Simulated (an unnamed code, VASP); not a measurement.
**NbB2: VASP beside the unnamed code**

Aim: how closely do two programs agree when they are given the same cell, functional and k mesh?

Calculated with the unnamed code; plane waves, with VASP 6.6.1 beside it; relaxation of cell and atoms at r2SCAN.

## 1. The structure

It takes space group P6/mmm (No. 191, hexagonal). The conventional cell has a = 3.110 Å, b = 3.110 Å, c = 3.270 Å, α = 90.00°, β = 90.00°, γ = 120.00°. Nb has 12 B at 2.43 Å nearest. Nearest to B lie 3 B at 1.80 Å and 6 Nb at 2.43 Å. Farther neighbours are not listed.

## 2. VASP: relaxation of cell and atoms, r2SCAN

The relaxed volume is the usual yardstick between codes: its relative difference is about their pressure difference at one cell divided by the bulk modulus.

Lines of VASP's logs that name or quote its potential files are left out.

INCAR reads:

```
SYSTEM = NbB2
PREC = Accurate
ENCUT = 520
EDIFF = 1E-06
NELM = 100
ISMEAR = -1
SIGMA = 0.05
LREAL = .FALSE.
ALGO = Normal
METAGGA = R2SCAN
LASPH = .TRUE.
NBANDS = 15
LORBIT = 11
LWAVE = .FALSE.
LCHARG = .FALSE.
KPAR = 2
IBRION = 2
NSW = 60
ISIF = 3
EDIFFG = -0.01
```

POSCAR reads:

```
NbB2
1.0
    3.1100000000      0.0000000000      0.0000000000
   -1.5550000000      2.6933390058      0.0000000000
    0.0000000000      0.0000000000      3.2700000000
Nb B
1 2
Direct
    0.0000000000      0.0000000000      0.0000000000
    0.3333333333      0.6666666667      0.5000000000
    0.6666666667      0.3333333333      0.5000000000
```

KPOINTS reads:

```
Automatic mesh
0
Gamma
10 10 8
0 0 0
```

Potentials, in the order of the species: Nb_sv and B (PBE family, release 64).

The run is started by

```
$ mpirun -np 2 vasp_std
```

Numbers of over 12 decimals in the logs are rounded to 6 here.

The program printed:

```text
[banner, memory and clock lines left out]
running    2 mpi-ranks, on    1 nodes
 distrk:  each k-point on    1 cores,    2 groups
 distr:  one band on    1 cores,    1 groups

 POSCAR found type information on POSCAR NbB
 POSCAR found :  2 types and       3 ions
|                                                                             |
|               ----> ADVICE to this user running VASP <----                  |
|                                                                             |
|     You enforced a specific xc type in the INCAR file but a different       |
|     [... a line on the potential file left out ...]
|     I HOPE YOU KNOW WHAT YOU ARE DOING!                                     |
|                                                                             |

 LDA part: xc-table for (None), standard interpolation
 POSCAR, INCAR and KPOINTS ok, starting setup
 FFT: planning ... GRIDC
 FFT: planning ... GRID_SOFT
 FFT: planning ... GRID
 WAVECAR not read
 entering main loop
       N       E                     dE             d eps       ncg     rms          rms(c)
DAV:   1     0.124618325443E+03    0.12462E+03   -0.10146E+04  2100   0.128E+03
DAV:   2    -0.441635089984E+02   -0.16878E+03   -0.16399E+03  2611   0.436E+02
DAV:   3    -0.508202247835E+02   -0.66567E+01   -0.65370E+01  3434   0.736E+01
DAV:   4    -0.511207012892E+02   -0.30048E+00   -0.29987E+00  2784   0.144E+01
DAV:   5    -0.511301963771E+02   -0.94951E-02   -0.94899E-02  3404   0.230E+00    0.140E+01
DAV:   6    -0.417214949581E+02    0.94087E+01   -0.10365E+01  3414   0.342E+01    0.264E+00
DAV:   7    -0.417750126291E+02   -0.53518E-01   -0.32937E-01  2465   0.518E+00    0.145E+00
DAV:   8    -0.417901156945E+02   -0.15103E-01   -0.38614E-02  3671   0.196E+00    0.315E-01
DAV:   9    -0.417911926601E+02   -0.10770E-02   -0.29333E-03  2984   0.542E-01    0.113E-01
DAV:  10    -0.417912119810E+02   -0.19321E-04   -0.36880E-04  3080   0.202E-01    0.372E-02
DAV:  11    -0.417912200231E+02   -0.80421E-05   -0.25134E-05  2779   0.496E-02    0.171E-02
DAV:  12    -0.417912182163E+02    0.18068E-05   -0.34414E-06  2442   0.208E-02    0.795E-03
DAV:  13    -0.417912187202E+02   -0.50394E-06   -0.68986E-07  1561   0.102E-02
   1 F= -.41791219E+02 E0= -.41786516E+02  d E =-.417912E+02
[...]
2 F= -.41795128E+02 E0= -.41790373E+02  d E =-.390934E-02
[...]
3 F= -.41797707E+02 E0= -.41793018E+02  d E =-.648865E-02
[...]
4 F= -.41799442E+02 E0= -.41794703E+02  d E =-.173485E-02
 trial-energy change:   -0.001735  1 .order   -0.001794   -0.004602    0.001015
 step:   0.7462(harm=  0.7551)  dis= 0.00000  next Energy=   -41.799539 (dE=-0.183E-02)
 bond charge predicted
       N       E                     dE             d eps       ncg     rms          rms(c)
DAV:   1    -0.417998428994E+02   -0.40033E-03   -0.18707E-02  2527   0.155E+00    0.118E-01
DAV:   2    -0.417995904872E+02    0.25241E-03   -0.10769E-03  2816   0.358E-01    0.537E-02
DAV:   3    -0.417995407124E+02    0.49775E-04   -0.16874E-04  3218   0.125E-01    0.204E-02
DAV:   4    -0.417995410642E+02   -0.35172E-06   -0.20296E-05  3421   0.341E-02    0.921E-03
DAV:   5    -0.417995405745E+02    0.48970E-06   -0.24644E-06  2837   0.141E-02
   5 F= -.41799541E+02 E0= -.41794821E+02  d E =-.183320E-02
 curvature:  -0.46 expect dE=-0.543E-05 dE for cont linesearch -0.571E-10
 trial: gam= 0.02358 g(F)=  0.934E-48 g(S)=  0.117E-04 ort =-0.871E-06 (trialstep = 0.887E+00)
 search vector abs. value=  0.151E-04
 reached required accuracy - stopping structural energy minimisation
```

Hardware: 2 MPI ranks of Intel Xeon 6975P-C (Granite Rapids), shared host.

OUTCAR, selected parts (step 2):

```text
ion  position               nearest neighbor table
   1  0.000  0.000  0.000-   2 2.43   3 2.43   2 2.43   3 2.43   3 2.43   3 2.43   2 2.43   2 2.43
                             3 2.43   3 2.43   2 2.43   2 2.43
   2  0.333  0.667  0.500-   3 1.80   3 1.80   3 1.80   1 2.43   1 2.43   1 2.43   1 2.43   1 2.43
                             1 2.43
   3  0.667  0.333  0.500-   2 1.80   2 1.80   2 1.80   1 2.43   1 2.43   1 2.43   1 2.43   1 2.43
                             1 2.43

  LATTYP: Found a hexagonal cell.
 ALAT       =     3.1100000000
 C/A-ratio  =     1.0514469453

 Subroutine GETGRP returns: Found 24 space group operations
 (whereof 24 operations were pure point group operations)

The static configuration has the point symmetry D_6h.

 Found     70 irreducible k-points:

   k-points           NKPTS =     70   k-points in BZ     NKDIM =     70   number of bands    NBANDS=     15

   dimension x,y,z NGX =    24 NGY =   24 NGZ =   24
   dimension x,y,z NGXF=    48 NGYF=   48 NGZF=   48

   ENCUT  =  520.0 eV  38.22 Ry    6.18 a.u.   5.78  5.78  6.08*2*pi/ulx,y,z

   NELECT =      19.0000    total number of electrons

 k-points in reciprocal lattice and weights: Automatic mesh
   0.00000000  0.00000000  0.00000000       0.001
   0.10000000 -0.00000000  0.00000000       0.007
   0.20000000 -0.00000000  0.00000000       0.007
   0.30000000 -0.00000000  0.00000000       0.007
   0.40000000 -0.00000000  0.00000000       0.007
   0.50000000 -0.00000000  0.00000000       0.004
   0.10000000  0.10000000  0.00000000       0.007
   0.20000000  0.10000000  0.00000000       0.015
   0.30000000  0.10000000  0.00000000       0.015
[...]
0.40000000  0.20000000  0.50000000       0.007
   0.30000000  0.30000000  0.50000000       0.007

 average (electrostatic) potential at core
       1 -82.1484       2 -22.0858       3 -22.0858

 E-fermi :  12.6271

 k-point     1 :       0.0000    0.0000    0.0000
  band No.  band energies     occupation
    ...
      5      -2.6095      2.00000
      6       8.1227      2.00000
      7       8.1227      2.00000
      8       8.2031      2.00000
      9       9.2193      2.00000
     10      13.9554      0.00000
     11      13.9554      0.00000
     12      15.9671      0.00000
     13      15.9671      0.00000
     14      17.0783      0.00000
    ...

 k-point     2 :       0.1000   -0.0000    0.0000
  band No.  band energies     occupation
    ...
      5      -2.3926      2.00000
      6       7.5612      2.00000
      7       8.1758      2.00000
      8       8.3628      2.00000
      9       8.8909      2.00000
     10      13.8485      0.00000
     11      14.4415      0.00000
     12      14.8266      0.00000
     13      15.1176      0.00000
     14      17.8711      0.00000
    ...

 k-point     3 :       0.2000   -0.0000    0.0000
  band No.  band energies     occupation
    ...
      5      -1.7725      2.00000
      6       6.2867      2.00000
      7       8.2388      2.00000
      8       8.2608      2.00000
      9       8.6476      2.00000
     10      13.5838      0.00000
     11      13.7309      0.00000
     12      14.5255      0.00000
     13      15.2681      0.00000
     14      18.6699      0.00000
    ...

  Total        0.0114449      0.0114449      0.0215716      0.0000000     -0.0000000      0.0000000
  in kB        0.6627046      0.6627046      1.2490806      0.0000000     -0.0000000      0.0000000
  external PRESSURE =       0.8581632 kB  Pullay stress =       0.0000000 kB

  energy-cutoff  :      520.00
  volume of cell :       27.67
      direct lattice vectors                 reciprocal lattice vectors
     3.101665757  0.000000000  0.000000000     0.322407402  0.186142001  0.000000000
    -1.550832878  2.686121339 -0.000000000    -0.000000000  0.372284001  0.000000000
     0.000000000 -0.000000000  3.321101715    -0.000000000  0.000000000  0.301104900

 POSITION                                       TOTAL-FORCE (eV/Angst)
 -----------------------------------------------------------------------------------
      0.00000      0.00000      0.00000        -0.000000     -0.000000      0.000000
     -0.00000      1.79075      1.66055         0.000000      0.000000     -0.000000
      1.55083      0.89537      1.66055        -0.000000     -0.000000      0.000000
 -----------------------------------------------------------------------------------
    total drift:                               -0.000000      0.000000      0.000000

  FREE ENERGIE OF THE ION-ELECTRON SYSTEM (eV)
  ---------------------------------------------------
  free  energy   TOTEN  =       -41.7995405745 eV

  energy  without entropy=      -41.7901010534  energy(sigma->0) =      -41.79482081

 reached required accuracy - stopping structural energy minimisation

 total charge
# of ion       s       p       d       tot
------------------------------------------
    1        2.149   6.055   2.528  10.732
    2        0.679   1.293   0.000   1.972
    3        0.679   1.293   0.000   1.972
--------------------------------------------------
tot          3.506   8.642   2.528  14.676

[... 3 further parts left out ...]
```

The run keeps the 24 symmetry operations of its start, so it cannot find a distortion of lower symmetry.

## 3. The unnamed code: relaxation of cell and atoms, r2SCAN

The unnamed code runs on its default PAW (the set named soft_2) files.

The same cell, functional, mesh and smearing now go to the unnamed code, which takes its cutoff from its data sets.

input.yaml reads:

```yaml
crystal:
  lattice:
    - [3.11, 0.0, 0.0]
    - [-1.555, 2.6933390058, 0.0]
    - [0.0, 0.0, 3.27]
  atoms:
    - { symbol: Nb, position: [0.0, 0.0, 0.0] }
    - { symbol: B, position: [0.3333333333, 0.6666666667, 0.5] }
    - { symbol: B, position: [0.6666666667, 0.3333333333, 0.5] }
hamiltonian:
  xc: r2scan
  pseudopotentials: { kind: paw }
kpoints:
  mp_grid: { grid: [10, 10, 8] }
scf:
  occupations: { method: fermi_dirac, width: 0.05 }
relax:
  f_tol: 0.01
  max_steps: 60
  cell: { stress_tol: 0.05 }
output:
  forces: true
  stress: true
```

The run is started by

```
$ dft run input.yaml --threads 4 --pin off --max-ram 9216MiB --backend cpu --events-out ev --progress --plain --runs-dir out
```

The program printed:

```text
Engine: dft, aarch64-unknown-linux-gnu
Pseudopotentials: kind: paw
Pseudopotential: Nb, paw, valence charge 13, recommended cutoff 500 eV (meta_gga), Nb.paw
Pseudopotential: B, paw, valence charge 3, recommended cutoff 500 eV (meta_gga), B.paw
Functional definition: r2SCAN
  parameter k0 = 0.174
  parameter k1 = 0.065
  parameter a1 = 4.9479
  exchange = r2scan_x(k0 = k0, k1 = k1, a1 = a1)
  correlation = r2scan_c
Crystal: 3 atoms, lattice volume = 27.390 Å³
Basis set: ecut = 500 eV, 719 PW (Γ), exchange–correlation on 96×96×96 points (64 copies of the dense FFT grid, shifted against one another)
Bands: 14, of which v1, the nominal top of the filled ones, is band 10 counted from 1 (9 counted from 0)
Symmetry: 24 space group operations
Space group: P6/mmm (ITA 191), of the structure as read, at distance tolerance 3.0e-5 Å
k-points: 70 of 800
Non-local potential: Nb, projectors of the file, l = 0: 3, l = 1: 2, l = 2: 2, l = 3: 1
Non-local potential: B, projectors of the file, l = 0: 2, l = 1: 2, l = 2: 1
PAW form: soft (Blöchl's): semilocal exchange-correlation on the pseudo side does not see the compensation charge
PAW frozen core: Nb, regenerated for the run's functional (the file was generated under x = pbe(κ = 0.804, μ = 0.219515), c = pbe(β = 0.066725))
PAW frozen core: B, regenerated for the run's functional (the file was generated under x = pbe(κ = 0.804, μ = 0.219515), c = pbe(β = 0.066725))
PAW one-centre angular grid: Nb, 590 points (default); XC on 160 Gauss nodes
PAW one-centre angular grid: B, 302 points (default); XC on 160 Gauss nodes
Initial density: superposition of atomic densities (neutral atoms: chi_scale 0, normalization atom), corrected by the library's trained network
Initial wavefunctions: pseudopotential atomic-orbital guess
Functional: x = r2scan, c = r2scan; τ floored in thin density (d = 2e-4 eV/Å³)
SCF iter   1: F=—  HF=-4878.956054 eV  |F-HF|=—  |Δ(HF+E_count)|=         —  Δρ=7.41e-3  dr2=7.83e-3  dr2_τ=2.75e-1  ethr=1.77e-3  ⟨swp⟩=5.9  Hψ=5645  notcnv=0
preconditioner: auto → none  [metal: Δε(μ)=0.038 eV  Ē_g=10.022 eV  σ=0.050 eV  W_gap=0.19  n_scr=8 (ndim 8)  ℏωp=23.5 eV  f_vac=0.000  D(μ)=1.18/eV (n_scr^D=8)  sad-step TF]
SCF iter   2: F=—  HF=-4878.995697 eV  |F-HF|=—  |Δ(HF+E_count)|=   3.96e-2  Δρ=4.92e-3  dr2=3.10e-3  dr2_τ=1.77e-4  ethr=4.12e-5  ⟨swp⟩=2.0  Hψ=2286  notcnv=0  defer=12
SCF iter   3: F=—  HF=-4878.996113 eV  |F-HF|=—  |Δ(HF+E_count)|=   4.16e-4  Δρ=2.06e-3  dr2=2.26e-3  dr2_τ=1.70e-4  ethr=1.63e-5  ⟨swp⟩=2.1  Hψ=1522  notcnv=0  defer=12
SCF iter   4: F=—  HF=-4878.995514 eV  |F-HF|=—  |Δ(HF+E_count)|=   5.99e-4  Δρ=5.08e-4  dr2=4.84e-5  dr2_τ=1.11e-5  ethr=1.19e-5  ⟨swp⟩=2.2  Hψ=1363  notcnv=0  defer=12
SCF iter   5: F=—  HF=-4878.995520 eV  |F-HF|=—  |Δ(HF+E_count)|=   5.58e-6  Δρ=1.23e-4  dr2=2.38e-6  dr2_τ=5.09e-7  ethr=2.55e-7  ⟨swp⟩=2.3  Hψ=1486  notcnv=0  defer=12
SCF iter   6: F=—  HF=-4878.995521 eV  |F-HF|=—  |Δ(HF+E_count)|=   1.26e-6  Δρ=4.31e-5  dr2=2.22e-7  dr2_τ=2.84e-8  ethr=1.25e-8  ⟨swp⟩=2.8  Hψ=1556  notcnv=0  defer=12
SCF iter   7: F=-4878.995521 eV  HF=-4878.995521 eV  |F-HF|=2.93e-9  |Δ(HF+E_count)|=   7.49e-8  Δρ=4.59e-6  dr2=2.47e-9  dr2_τ=5.12e-10  ethr=5.26e-10  ⟨swp⟩=4.1  Hψ=3205  notcnv=0
SCF 1 converged in 7 iterations: F = -4878.995521 eV  dr2 = 2.47e-9
  greatest PAW one-centre occupation: 1.000 electrons in one spin orbital (limit 2), on the Nb atom at site 0 (counted from 0), in its partial waves of l = 0
relax step   1: F+E_penalty+E_count = -4878.99552085 eV  Δ(F+E_penalty+E_count) = +0.000e0 eV  max|allowed force component| = 2.405e-16 eV/Å  Δτ_max = 0.0000 Å  P = +3.011 GPa  Ω = 27.390 Å³  (7 SCF iters, dr2 threshold 1.00e-7 eV, accepted)
[...]
relax step   2: F+E_penalty+E_count = -4879.00339184 eV  Δ(F+E_penalty+E_count) = -7.871e-3 eV  max|allowed force component| = 2.159e-16 eV/Å  Δτ_max = 0.0000 Å  P = -1.460 GPa  Ω = 27.845 Å³  energy of the carried Pulay correction = -2.164e-4 eV  (6 SCF iters, dr2 threshold 3.00e-7 eV, accepted)
[...]
relax step   3: F+E_penalty+E_count = -4879.00444141 eV  Δ(F+E_penalty+E_count) = -1.050e-3 eV  max|allowed force component| = 1.234e-16 eV/Å  Δτ_max = 0.0000 Å  P = -0.130 GPa  Ω = 27.710 Å³  energy of the carried Pulay correction = -1.540e-4 eV  (5 SCF iters, dr2 threshold 3.00e-7 eV, accepted)
[...]
relax step   4: F+E_penalty+E_count = -4879.00446748 eV  Δ(F+E_penalty+E_count) = -2.606e-5 eV  max|allowed force component| = 5.428e-16 eV/Å  Δτ_max = 0.0000 Å  P = +0.018 GPa  Ω = 27.694 Å³  energy of the carried Pulay correction = -1.464e-4 eV  (3 SCF iters, dr2 threshold 2.07e-7 eV, accepted)
[...]
relax step   5: F+E_penalty+E_count = -4879.00463994 eV  Δ(F+E_penalty+E_count) = -1.725e-4 eV  max|allowed force component| = 5.551e-16 eV/Å  Δτ_max = 0.0000 Å  P = +0.024 GPa  Ω = 27.694 Å³  stress off target by 2.80e-2 GPa  SCF on the basis re-selected at this cell (its energy is not comparable with the rows above)  (5 SCF iters)
basis re-selected at this cell: Δ(F+E_penalty+E_count) = -1.725e-4 eV, ΔP = +0.006 GPa vs the last step (what re-selecting the basis moved, of the pressure what is left beyond the Pulay correction that the steps carried, after the strain that the cell walked since its last selection, with what the two solves' SCF thresholds leave and, on support functions, any second-order correction that the steps lacked; it is no measure of the basis error at this ecutwfc). The dense FFT grid was sized anew with the basis: this SCF ran on 24×24×25 points, the steps before it on 24×24×24, so part of this shift can come from that change (see relax.cell in the input reference). [rest of the remark cut]
SCF converged after 5 iterations
Free energy (F): -4879.004640 eV
Harris-Foulkes:  -4879.004640 eV  (|F-HF|=2.09e-11)
Internal energy: -4878.995168 eV  (E = F + TS)
E sigma→0 (E₀):  -4878.999904 eV
Entropy (-TS):   -0.009472 eV (-3.157 meV/atom)
Fermi energy:    18.542400 eV
--- Per-component energies (eV) ---
  E_band       = -32.834481
  E_kinetic    = 496.099001
  E_local      = -704.912986  (includes V_loc(G=0)·N_el)
  E_nonlocal   = 139.595751
  E_hartree    = 226.865154
  E_xc         = -235.079564
  E_vxc        = -322.869259  (∫ρ·V_xc dr)
  E_paw        = -3250.006575  (= ΣΔE_a)
  E_vpaw       = -113.239022  (= ΣTr[D̂ρ^β])
  E_aug_tail   = 0.000002  (compensation charges beyond the density's cutoff)
  E_vtau       = 18.761707  (kinetic-family band-sum trace: ∫τ·v_τ [+ j·A + Jᵃ·Aᵃ] dr)
  E_ewald      = -1551.326636
  E_core_change = -0.229315  (= ΣΔE_core)
  E_smearing   = -0.009472  (= −TS)
  E_closure    = 0.000000  (closes the sum)
  Σ components = -4879.004640   (vs F -4879.004640, Δ=0.00e0)
--- Forces (eV/Å), atoms counted from 1 ---
  atom   1  Nb     0.00000000     0.00000000     0.00000000
  atom   2  B     -0.00000000     0.00000000     0.00000000
  atom   3  B      0.00000000    -0.00000000    -0.00000000
  max |Σ_I F_I| component: 7.40e-17 eV/Å
--- Stress (GPa, compression-positive) ---
        0.022605      -0.000000       0.000000
       -0.000000       0.022605      -0.000000
       -0.000000      -0.000000       0.027967
  P = ⅓ Tr σ = 0.0244 GPa (0.244 kbar)
--- Relaxed structure (4 steps of the walk, 4 accepted, 1 SCFs on fresh bases) ---
  F+E_penalty+E_count = -4879.00463994 eV   max|allowed force component| = 5.551e-16 eV/Å   (the final SCF, on the basis selected at the relaxed cell)
  cell:  # Å, volume = 27.6943 Å³
    - [3.101512, 0, 0]
    - [-1.550756, 2.685988, 0]
    - [0, 0, 3.324398]
  atoms:
    - { symbol: Nb, position: [0, 0, 0] }
    - { symbol: B, position: [0.333333, 0.666667, 0.5] }
    - { symbol: B, position: [0.666667, 0.333333, 0.5] }
```

It took 4.2 s on 4 threads of Arm Neoverse V2, shared host; peak memory 0.4 GiB; 14 s of CPU time.

## 4. Comparison

Known differences besides the potentials themselves: VASP keeps PBE cores, the unnamed code makes them for the functional; both relaxations stop at a tolerance, which leaves soft axes loose, and VASP keeps its plane-wave basis; the cutoff is 500 eV in the unnamed code and 520 eV in VASP; the unnamed code adds a Pulay correction to the stress that steers its cell, VASP none. Total energies have different zeros and are not compared.

Both answers:

| quantity | unnamed code | VASP | difference |
| --- | --- | --- | --- |
| volume (Å³) | 27.69 | 27.67 | +0.09 % |
| edge a after relaxation, in the typed setting (Å) | 3.102 | 3.102 | -0.01 % |
| edge c after relaxation, in the typed setting (Å) | 3.324 | 3.321 | +0.10 % |

The walks stopped with 0.02 GPa left in the unnamed code and 0.09 GPa in VASP; each walk ends within a tolerance, so the volume difference is uncertain by about these residues over the bulk modulus, most in soft cells.

## 5. Summary of results

```
difference in edge c after relaxation, in the typed setting (relaxation of cell and atoms, r2SCAN) : 0.099 %
```

What this shows: The difference in edge c after relaxation, in the typed setting is 0.099 % (relaxation of cell and atoms, r2SCAN), within the 1.2 % picked in this series as the mark of a large difference, as far as the stopping tolerances let one tell. How closely two codes agree says nothing of how well the functional describes the real material.

[Lines on the potential files, build, host, timing and source positions are cut from VASP's logs without a mark.]

[Logs are printed without paths, hosts, clocks, repeated set-up lines and the standing remarks that a program may print on its own settings, such as how far it seeks lower states.]

[Hosts, paths, dates, database ids (printed as entryN), source tags and the programs' standing remarks are cut or masked in the printed files.]
